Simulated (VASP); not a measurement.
Wanted: the native input for a VASP 6.6.1 run.

| Property | Result |
| --- | --- |
| Task | single point |
| Functional | PBEsol |
| Potentials or basis | VASP PAW PBE potentials, release 64 (Li_sv, Rh_pv) |
| Cutoff | 520 eV |
| k mesh | 24 × 24 × 14 |
| Occupations | gaussian, width 0.1 eV |
| Spin | no spin polarisation |
| Dipole correction | no |
| Further INCAR settings | ALGO = Fast; EDIFF = 1e-06; NBANDS = 16 |

The structure of LiRh lies in POSCAR:

```
LiRh
1.0
    2.6523004600      0.0000000000      0.0000000000
   -1.3261502300      2.2969595770      0.0000000000
    0.0000000000      0.0000000000      4.3266044100
Li Rh
1 1
Direct
    0.0000000000      0.0000000000      0.5000000000
    0.6666666700      0.3333333300      0.0000000000
```

The cell comes from a database or a generator and needn't be the stable form of this composition.

The input as run:

INCAR

```
SYSTEM = LiRh
ALGO = Fast
EDIFF = 1E-6
ENCUT = 520
GGA = PS
ISIF = 2
ISMEAR = 0
LASPH = .TRUE.
LCHARG = .TRUE.
LELF = .TRUE.
LREAL = .FALSE.
LVHAR = .TRUE.
LWAVE = .FALSE.
NBANDS = 16
NELM = 100
PREC = Accurate
SIGMA = 0.1
```

KPOINTS

```
k-points
0
G
  24 24 14
  0 0 0
```

Potentials or basis: VASP PAW PBE potentials, release 64 (Li_sv, Rh_pv).

The run is started by

```sh
$ cat potpaw_PBE.64/Li_sv/POTCAR potpaw_PBE.64/Rh_pv/POTCAR > POTCAR
$ mpirun -np 1 vasp_std > vasp.out
```

Results of the run:

```json
{
 "Band gap on the k mesh": "none (metal or under the smearing width)"
}
```

Wall time 100 s on 1 thread of Intel(R) Xeon(R) 6975P-C (Granite Rapids) (shared host), peak memory 0.29 GiB.
